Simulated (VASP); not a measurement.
# GaN: convergence, electron localisation function

GaN, P6_3mc (no. 186), 4 atoms in the cell. LDA, electron localisation function; PAW potentials Ga_d, N (LDA set). VASP 6.6.1.

Wanted: ELF at bond middles within 0.01 by Fourier interpolation; largest ELF outside the core and semicore shells within 0.02.

POSCAR:
```
GaN
1.0
    3.1800000000      0.0000000000      0.0000000000
   -1.5900000000      2.7539607840      0.0000000000
    0.0000000000      0.0000000000      5.1660000000
Ga N
2 2
Direct
    0.6666666667      0.3333333333      0.5000000000
    0.3333333333      0.6666666667      0.0000000000
    0.6666666667      0.3333333333      0.8750000000
    0.3333333333      0.6666666667      0.3750000000
```

The series start from Cutoff ENCUT (eV): 500; k mesh: 8 × 8 × 4; PREC: Accurate; SCF threshold EDIFF (eV): 1e-6. Each series keeps the choices made before it, and each single choice may use up half of a tolerance.

## Cutoff ENCUT (eV)

| Cutoff ENCUT (eV) | ELF at bond middles, largest deviation (by Fourier interpolation) | Largest ELF outside the core and semicore shells | SCF iterations | Time (s) |
|---|---|---|---|---|
| 300 | 0.010 | 0.853 | 16 | 4.6 |
| 400 | 0.010 | 0.856 | 14 | 5.3 |
| 500 | 0.006 | 0.856 | 15 | 6.0 |
| 700 (reference) | 0.000 | 0.855 | 19 | 11 |

Chosen: 700; the next looser run is off by more than half of the tolerance, so convergence isn't shown beyond this value.

## k mesh

| k mesh | ELF at bond middles, largest deviation (by Fourier interpolation) | Largest ELF outside the core and semicore shells | SCF iterations | Time (s) |
|---|---|---|---|---|
| 4 × 4 × 2 | 0.000 | 0.856 | 17 | 3.4 |
| 6 × 6 × 3 | 0.000 | 0.855 | 18 | 5.4 |
| 8 × 8 × 4 | 0.000 | 0.855 | 19 | 11 |
| 10 × 10 × 6 | 0.000 | 0.855 | 18 | 18 |
| 14 × 14 × 8 (reference) | 0.000 | 0.855 | 18 | 38 |

Chosen: 4 × 4 × 2, the loosest value from which every tighter one stays within half of the tolerance.

## PREC

| PREC | ELF at bond middles, largest deviation (by Fourier interpolation) | Largest ELF outside the core and semicore shells | SCF iterations | Time (s) |
|---|---|---|---|---|
| Normal | 0.008 | 0.855 | 17 | 2.7 |
| Accurate (reference) | 0.000 | 0.856 | 17 | 3.4 |

Chosen: Accurate; the one before it in the list is off by more than half of the tolerance.

## SCF threshold EDIFF (eV)

| SCF threshold EDIFF (eV) | ELF at bond middles, largest deviation (by Fourier interpolation) | Largest ELF outside the core and semicore shells | SCF iterations | Time (s) |
|---|---|---|---|---|
| 0.001 | 0.000 | 0.856 | 10 | 2.3 |
| 0.0001 | 0.000 | 0.856 | 11 | 2.5 |
| 1e-6 (reference) | 0.000 | 0.856 | 17 | 3.4 |

Chosen: 0.001.

## All choices together

| Input | ELF at bond middles, largest deviation (by Fourier interpolation) | Largest ELF outside the core and semicore shells | Time (s) |
|---|---|---|---|
| program defaults, k points 0.5 per Å apart (naive) | 0.005 | 0.860 | 1.4 |
| chosen settings | 0.000 | 0.856 | 2.3 |
| reference settings throughout | 0.000 | 0.855 | 38 |

The chosen settings stay within the tolerance of the reference run, but the reference itself isn't shown to be converged in: Cutoff ENCUT (eV).

Values of the reference run: ELF at bond middles: 0.5453 by Fourier interpolation.

## The input

INCAR:
```
SYSTEM = GaN
PREC = Accurate
ENCUT = 700
EDIFF = 0.001
ISMEAR = 0
SIGMA = 0.02
LASPH = .True.
LREAL = .False.
ALGO = Normal
NELM = 120
LWAVE = .False.
LCHARG = .False.
NBANDS = 26
GGA = CA
LELF = .True.
NPAR = 1
```

KPOINTS:
```
Automatic mesh
0
Gamma
  4 4 2
  0 0 0
```

Commands:
```
cat potpaw_LDA.64/Ga_d/POTCAR potpaw_LDA.64/N/POTCAR > POTCAR
mpirun -np 4 vasp_std > vasp.out
```

The naive input happens to agree within the tolerance here, in 1.4 s.

The chosen input took VASP 6.6.1 2.3 s on 4 cores (AMD EPYC 9R45 (Zen 5)), a shared host.

## An input that fails: ELF asked with k-point parallelism

VASP's message: ELF: KPAR>1 not implemented, sorry.

Changes against the starting input:
```
+ KPAR = 2
```
